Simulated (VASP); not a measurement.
# ZnAg in VASP: reference runs

Aim: a first look at ZnAg with PBE, on the cell as given.

Everything below comes from runs of VASP 6.6.1. Logs are shortened: lines on timing, memory, paths and dates and some standing lists are left out, and cuts for length are marked.

## (1) The cell of the first run

The cell holds a slab with vacuum, 10 atoms: a = 3.156 Å, b = 4.463 Å, c = 23.927 Å, α = 90.00°, β = 90.00°, γ = 90.00°.

## (2) Single point, PBE (the (1 1 0) slab of ZnAg, cut from the database cell, not relaxed)

Input file INCAR:

```
  PREC = Accurate
  ENCUT = 520
  EDIFF = 1E-7
  ISMEAR = -1
  SIGMA = 0.05
  LREAL = False
  LASPH = True
  NELM = 60
  ALGO = Normal
  ISIF = 2
  LWAVE = False
  LCHARG = False
  LDIPOL = True
  IDIPOL = 3
  DIPOL = 0.5 0.5 0.500
  GGA = PE
  NBANDS = 68
```

Input file KPOINTS:

```
Automatic mesh
0
Gamma
  8 6 1
```

Input file POSCAR:

```
ZnAg
1.0
    3.1560000000      0.0000000000      0.0000000000
    0.0000000000      4.4632580028      0.0000000000
    0.0000000000      0.0000000000     23.9265160057
Zn Ag
5 5
Direct
    0.5000000000      0.0000000000      0.3134597615
    0.5000000000      0.5000000000      0.4067298807
    0.5000000000      0.0000000000      0.5000000000
    0.5000000000      0.5000000000      0.5932701193
    0.5000000000      0.0000000000      0.6865402385
    0.0000000000      0.5000000000      0.3134597615
    0.0000000000      0.0000000000      0.4067298807
    0.0000000000      0.5000000000      0.5000000000
    0.0000000000      0.0000000000      0.5932701193
    0.0000000000      0.5000000000      0.6865402385
```

Potentials or basis: VASP PAW PBE potentials, release 64 (Zn, Ag).

On the command line:

```
> cat potpaw_PBE.64/Zn/POTCAR potpaw_PBE.64/Ag/POTCAR > POTCAR
> mpirun -np 1 vasp_std > vasp.out
```

OUTCAR:

```text
PREC = Accurate
   ENCUT = 520
   EDIFF = 1E-7
   ISMEAR = -1
   LREAL = False
   LASPH = True
   NELM = 60
   ISIF = 2
   GGA = PE

 ion  position               nearest neighbor table
   1  0.500  0.000  0.313-   7 2.73   7 2.73   6 2.73   6 2.73   6 2.73   6 2.73
   2  0.500  0.500  0.407-   6 2.73   6 2.73   7 2.73   7 2.73   7 2.73   7 2.73   8 2.73   8 2.73

   3  0.500  0.000  0.500-   8 2.73   8 2.73   8 2.73   8 2.73   7 2.73   9 2.73   9 2.73   7 2.73

   4  0.500  0.500  0.593-  10 2.73  10 2.73   9 2.73   9 2.73   9 2.73   9 2.73   8 2.73   8 2.73

   5  0.500  0.000  0.687-   9 2.73   9 2.73  10 2.73  10 2.73  10 2.73  10 2.73
   6  0.000  0.500  0.313-   2 2.73   2 2.73   1 2.73   1 2.73   1 2.73   1 2.73   7 3.16   7 3.16

   7  0.000  0.000  0.407-   1 2.73   1 2.73   2 2.73   2 2.73   2 2.73   2 2.73   3 2.73   3 2.73
                             6 3.16   6 3.16   8 3.16   8 3.16
   8  0.000  0.500  0.500-   3 2.73   3 2.73   3 2.73   3 2.73   2 2.73   4 2.73   4 2.73   2 2.73
                             9 3.16   7 3.16   7 3.16   9 3.16
   9  0.000  0.000  0.593-   5 2.73   5 2.73   4 2.73   4 2.73   4 2.73   4 2.73   3 2.73   3 2.73
                            10 3.16  10 3.16   8 3.16   8 3.16
  10  0.000  0.500  0.687-   4 2.73   4 2.73   5 2.73   5 2.73   5 2.73   5 2.73   9 3.16   9 3.16

  LATTYP: Found a simple orthorhombic cell.
 ALAT       =     3.1560000000
 B/A-ratio  =     1.4142135624
 C/A-ratio  =     7.5812788358

  Lattice vectors:

 A1 = (   3.1560000000,   0.0000000000,   0.0000000000)
 A2 = (   0.0000000000,   4.4632580028,   0.0000000000)
 A3 = (   0.0000000000,   0.0000000000,  23.9265160057)

Analysis of symmetry for initial positions (statically):
=====================================================================
 Subroutine PRICEL returns:
 Original cell was already a primitive cell.

 Routine SETGRP: Setting up the symmetry group for a
 simple orthorhombic supercell.

 Subroutine GETGRP returns: Found  8 space group operations
 (whereof  8 operations were pure point group operations)
 out of a pool of  8 trial point group operations.

The static configuration has the point symmetry D_2h.

Analysis of symmetry for dynamics (positions and initial velocities):
=====================================================================
 Subroutine PRICEL returns:
 Original cell was already a primitive cell.

 Routine SETGRP: Setting up the symmetry group for a
 simple orthorhombic supercell.

 Subroutine GETGRP returns: Found  8 space group operations
 (whereof  8 operations were pure point group operations)
 out of a pool of  8 trial point group operations.

The dynamic configuration has the point symmetry D_2h.

 Subroutine INISYM returns: Found  8 space group operations
 (whereof  8 operations are pure point group operations),
 and found     1 'primitive' translations

----------------------------------------------------------------------------------------

                                     Primitive cell

  volume of cell :     337.0299

  direct lattice vectors                    reciprocal lattice vectors
     3.156000000  0.000000000  0.000000000     0.316856781  0.000000000  0.000000000
     0.000000000  4.463258003  0.000000000     0.000000000  0.224051578  0.000000000
     0.000000000  0.000000000 23.926516006     0.000000000  0.000000000  0.041794635

  length of vectors
     3.156000000  4.463258003 23.926516006     0.316856781  0.224051578  0.041794635

  position of ions in fractional coordinates (direct lattice)
     0.500000000  0.000000000  0.313459761
     0.500000000  0.500000000  0.406729881
     0.500000000  0.000000000  0.500000000
     0.500000000  0.500000000  0.593270119
     0.500000000  0.000000000  0.686540239
     0.000000000  0.500000000  0.313459761
     0.000000000  0.000000000  0.406729881
     0.000000000  0.500000000  0.500000000
     0.000000000  0.000000000  0.593270119
     0.000000000  0.500000000  0.686540239

  ion indices of the primitive-cell ions
   primitive index   ion index
                 1           1
                 2           2
                 3           3
                 4           4
                 5           5
                 6           6
                 7           7
                 8           8
                 9           9
                10          10

----------------------------------------------------------------------------------------

 KPOINTS: Automatic mesh

Automatic generation of k-mesh.
 Grid dimensions read from file:
 generate k-points for:    8    6    1

 Generating k-lattice:

  Cartesian coordinates                     Fractional coordinates (reciprocal lattice)
     0.039607098  0.000000000  0.000000000     0.125000000  0.000000000  0.000000000
     0.000000000  0.037341930  0.000000000     0.000000000  0.166666667  0.000000000
     0.000000000  0.000000000  0.041794635     0.000000000  0.000000000  1.000000000

  Length of vectors
     0.039607098  0.037341930  0.041794635

  Shift w.r.t. Gamma in fractional coordinates (k-lattice)
     0.000000000  0.000000000  0.000000000

 Subroutine IBZKPT returns following result:
 ===========================================

 Found     20 irreducible k-points:

 Following reciprocal coordinates:
            Coordinates               Weight
  0.000000  0.000000  0.000000      1.000000
  0.125000  0.000000  0.000000      2.000000
  0.250000  0.000000  0.000000      2.000000
  0.375000  0.000000  0.000000      2.000000
  0.500000  0.000000  0.000000      1.000000
  0.000000  0.166667  0.000000      2.000000
[... 12 lines left out ...]
  0.375000  0.500000  0.000000      2.000000
  0.500000  0.500000  0.000000      1.000000
   k-points           NKPTS =     20   k-points in BZ     NKDIM =     20   number of bands    NBANDS=     68
   number of dos      NEDOS =    301   number of ions     NIONS =     10
   total plane-waves  NPLWV = 155520
   dimension x,y,z NGX =    24 NGY =   36 NGZ =  180
   dimension x,y,z NGXF=    48 NGYF=   72 NGZF=  360
   ions per type =               5   5
   NGX,Y,Z   is equivalent  to a cutoff of  12.64, 13.41, 12.51 a.u.
   NGXF,Y,Z  is equivalent  to a cutoff of  25.28, 26.82, 25.01 a.u.
 SYSTEM =  unknown system
   PREC   = accura    normal or accurate (medium, high low for compatibility)
   ISTART =      0    job   : 0-new  1-cont  2-samecut
   ICHARG =      2    charge: 1-file 2-atom 10-const
   ISPIN  =      1    spin polarized calculation?
   LNONCOLLINEAR =      F non collinear calculations
   LSORBIT =      F    spin-orbit coupling
   LASPH  =      T    aspherical Exc in radial PAW
   ENCUT  =  520.0 eV  38.22 Ry    6.18 a.u.   5.87  8.30 44.49*2*pi/ulx,y,z
   NELM   =     60;   NELMIN=  2; NELMDL= -5     # of ELM steps
   EDIFF  = 0.1E-06   stopping-criterion for ELM
   LREAL  =      F    real-space projection
   EDIFFG = 0.1E-05   stopping-criterion for IOM
   NSW    =      0    number of steps for IOM
   IBRION =     -1    ionic relax: 0-MD 1-quasi-New 2-CG
   NFREE  =      0    steps in history (QN), initial steepest desc. (CG)
   ISIF   =      2    stress and relaxation
   ISYM   =      2    0-nonsym 1-usesym 2-fastsym
   POTIM  = 0.5000    time-step for ionic-motion
   TEBEG  =    0.0;   TEEND  =   0.0 temperature during run
   PSTRESS=    0.0 pullay stress
   NELECT =     115.0000    total number of electrons
   NUPDOWN=      -1.0000    fix difference up-down
   EMIN   =  10.00;   EMAX   =-10.00  energy-range for DOS
   EFERMI =   0.00;   METHOD = LEGACY
   ISMEAR =    -1;   SIGMA  =   0.05  broadening in eV -4-tet -1-fermi 0-gaus
   EFERMI_NEDOS =   21; number of points for ismear=-14 and -15
   IALGO  =     38    algorithm
   IMIX   =      4    mixing-type and parameters
     AMIX     =   0.40;   BMIX     =  1.00
     AMIX_MAG =   1.60;   BMIX_MAG =  1.00
  volume/ion in A,a.u.               =      33.70       227.44
  Fermi-wavevector in a.u.,A,eV,Ry     =   1.143979  2.161806 17.805773  1.308687
  Thomas-Fermi vector in A             =   2.280672
   LORBIT       =      0    0 simple, 1 ext, 2 COOP (PROOUT), +10 PAW based schemes
   GGA     = PE    functional components
   LHFCALC =     F    Hartree Fock is set to
   AEXX    =    0.0000 exact exchange contribution
   IVDW    =     0    specifies the selected vdW correction
   LEPSILON=     F    determine dielectric tensor
   LRPA    =     F    only Hartree local field effects (RPA)
 non-spin polarized calculation
  energy-cutoff  :      520.00
  volume of cell :      337.03
 maximum number of plane-waves:      9128
 NGX is ok and might be reduce to    24
   NGX = 11   NGY = 17   NGZ = 89

 dipolmoment           0.000000      0.000000      0.000000 electrons x Angstroem

 number of electron     115.0000067 magnetization

 dipolmoment           0.000000      0.000000     -0.000000 electrons x Angstroem

 Free energy of the ion-electron system (eV)
  ---------------------------------------------------
  ext. energy  EPLUGINS =         0.00000000
  ---------------------------------------------------
  free energy    TOTEN  =       -18.14646801 eV

  energy without entropy =      -18.11436870  energy(sigma->0) =      -18.13041835

 E-fermi :   0.5616     XC(G=0):  -6.3716

 val. band max:        0.5183601699   @ k =   0.5000   0.3333   0.0000
 cond. band min:       0.6214594571   @ k =   0.3750   0.3333   0.0000
 fundamental gap:      0.1030992872
 Fermi energy:         0.5616106593

 k-point     1 :       0.0000    0.0000    0.0000
  band No.  band energies     occupation
      1      -8.6339      2.00000
      2      -7.8112      2.00000
      3      -7.4339      2.00000
      4      -7.3731      2.00000
      5      -7.3213      2.00000
      6      -7.3157      2.00000
[... 60 lines left out ...]
     67       5.0490      0.00000
     68       5.1883      0.00000
[... 1347 lines left out ...]
     67       3.6628      0.00000
     68       4.5555      0.00000

------------------------ aborting loop because EDIFF is reached ----------------------------------------

 vacuum level on the upper side and lower side of the slab       (xc-potential included)        -0.094        -0.094

  FORCE on cell =-STRESS in cart. coord.  units (eV):
  Direction    XX          YY          ZZ          XY          YZ          ZX
  --------------------------------------------------------------------------------------
  -------------------------------------------------------------------------------------
  Total       -0.2128405     -0.2117294      2.3056858      0.0000000      0.0000000      0.0000000
  in kB       -1.0118041     -1.0065219     10.9608001      0.0000000      0.0000000      0.0000000
  external PRESSURE =       2.9808247 kB  Pullay stress =       0.0000000 kB

 VOLUME and BASIS-vectors are now :
 -----------------------------------------------------------------------------
  energy-cutoff  :      520.00
  volume of cell :      337.03
      direct lattice vectors                 reciprocal lattice vectors
     3.156000000  0.000000000  0.000000000     0.316856781  0.000000000  0.000000000
     0.000000000  4.463258003  0.000000000     0.000000000  0.224051578  0.000000000
     0.000000000  0.000000000 23.926516006     0.000000000  0.000000000  0.041794635

 POSITION                                       TOTAL-FORCE (eV/Angst)
 -----------------------------------------------------------------------------------
      1.57800      0.00000      7.50000         0.000000     -0.000000     -0.227610
      1.57800      2.23163      9.73163         0.000000      0.000000     -0.084449
      1.57800      0.00000     11.96326         0.000000     -0.000000      0.000000
      1.57800      2.23163     14.19489         0.000000     -0.000000      0.084449
      1.57800      0.00000     16.42652         0.000000     -0.000000      0.227610
      0.00000      2.23163      7.50000         0.000000     -0.000000     -0.110985
      0.00000      0.00000      9.73163         0.000000     -0.000000      0.236134
      0.00000      2.23163     11.96326         0.000000     -0.000000      0.000000
      0.00000      0.00000     14.19489         0.000000     -0.000000     -0.236134
      0.00000      2.23163     16.42652         0.000000     -0.000000      0.110985
 -----------------------------------------------------------------------------------
    total drift:                                0.000000      0.000000     -0.000000

  FREE ENERGIE OF THE ION-ELECTRON SYSTEM (eV)
  ---------------------------------------------------
  free  energy   TOTEN  =       -18.1464680086 eV

  energy  without entropy=      -18.1143687013  energy(sigma->0) =      -18.13041835

 vacuum level on the upper side and lower side of the slab         5.008         5.008
```

It took 9.7 min on 1 thread of Intel Xeon Platinum 8488C (Sapphire Rapids), shared host; peak memory 0.61 GiB.

What came out:

* Free energy: -18.1465 eV
* Largest force: 0.236 eV/Å
* Band gap on the k mesh: none (metal or under the smearing width)

Forces in eV/Å, atoms in the order of the input:
```
Zn   0.000  0.000 -0.228
Zn   0.000  0.000 -0.084
Zn   0.000  0.000  0.000
Zn   0.000  0.000  0.084
Zn   0.000  0.000  0.228
Ag   0.000  0.000 -0.111
Ag   0.000  0.000  0.236
Ag   0.000  0.000  0.000
Ag   0.000  0.000 -0.236
Ag   0.000  0.000  0.111
```
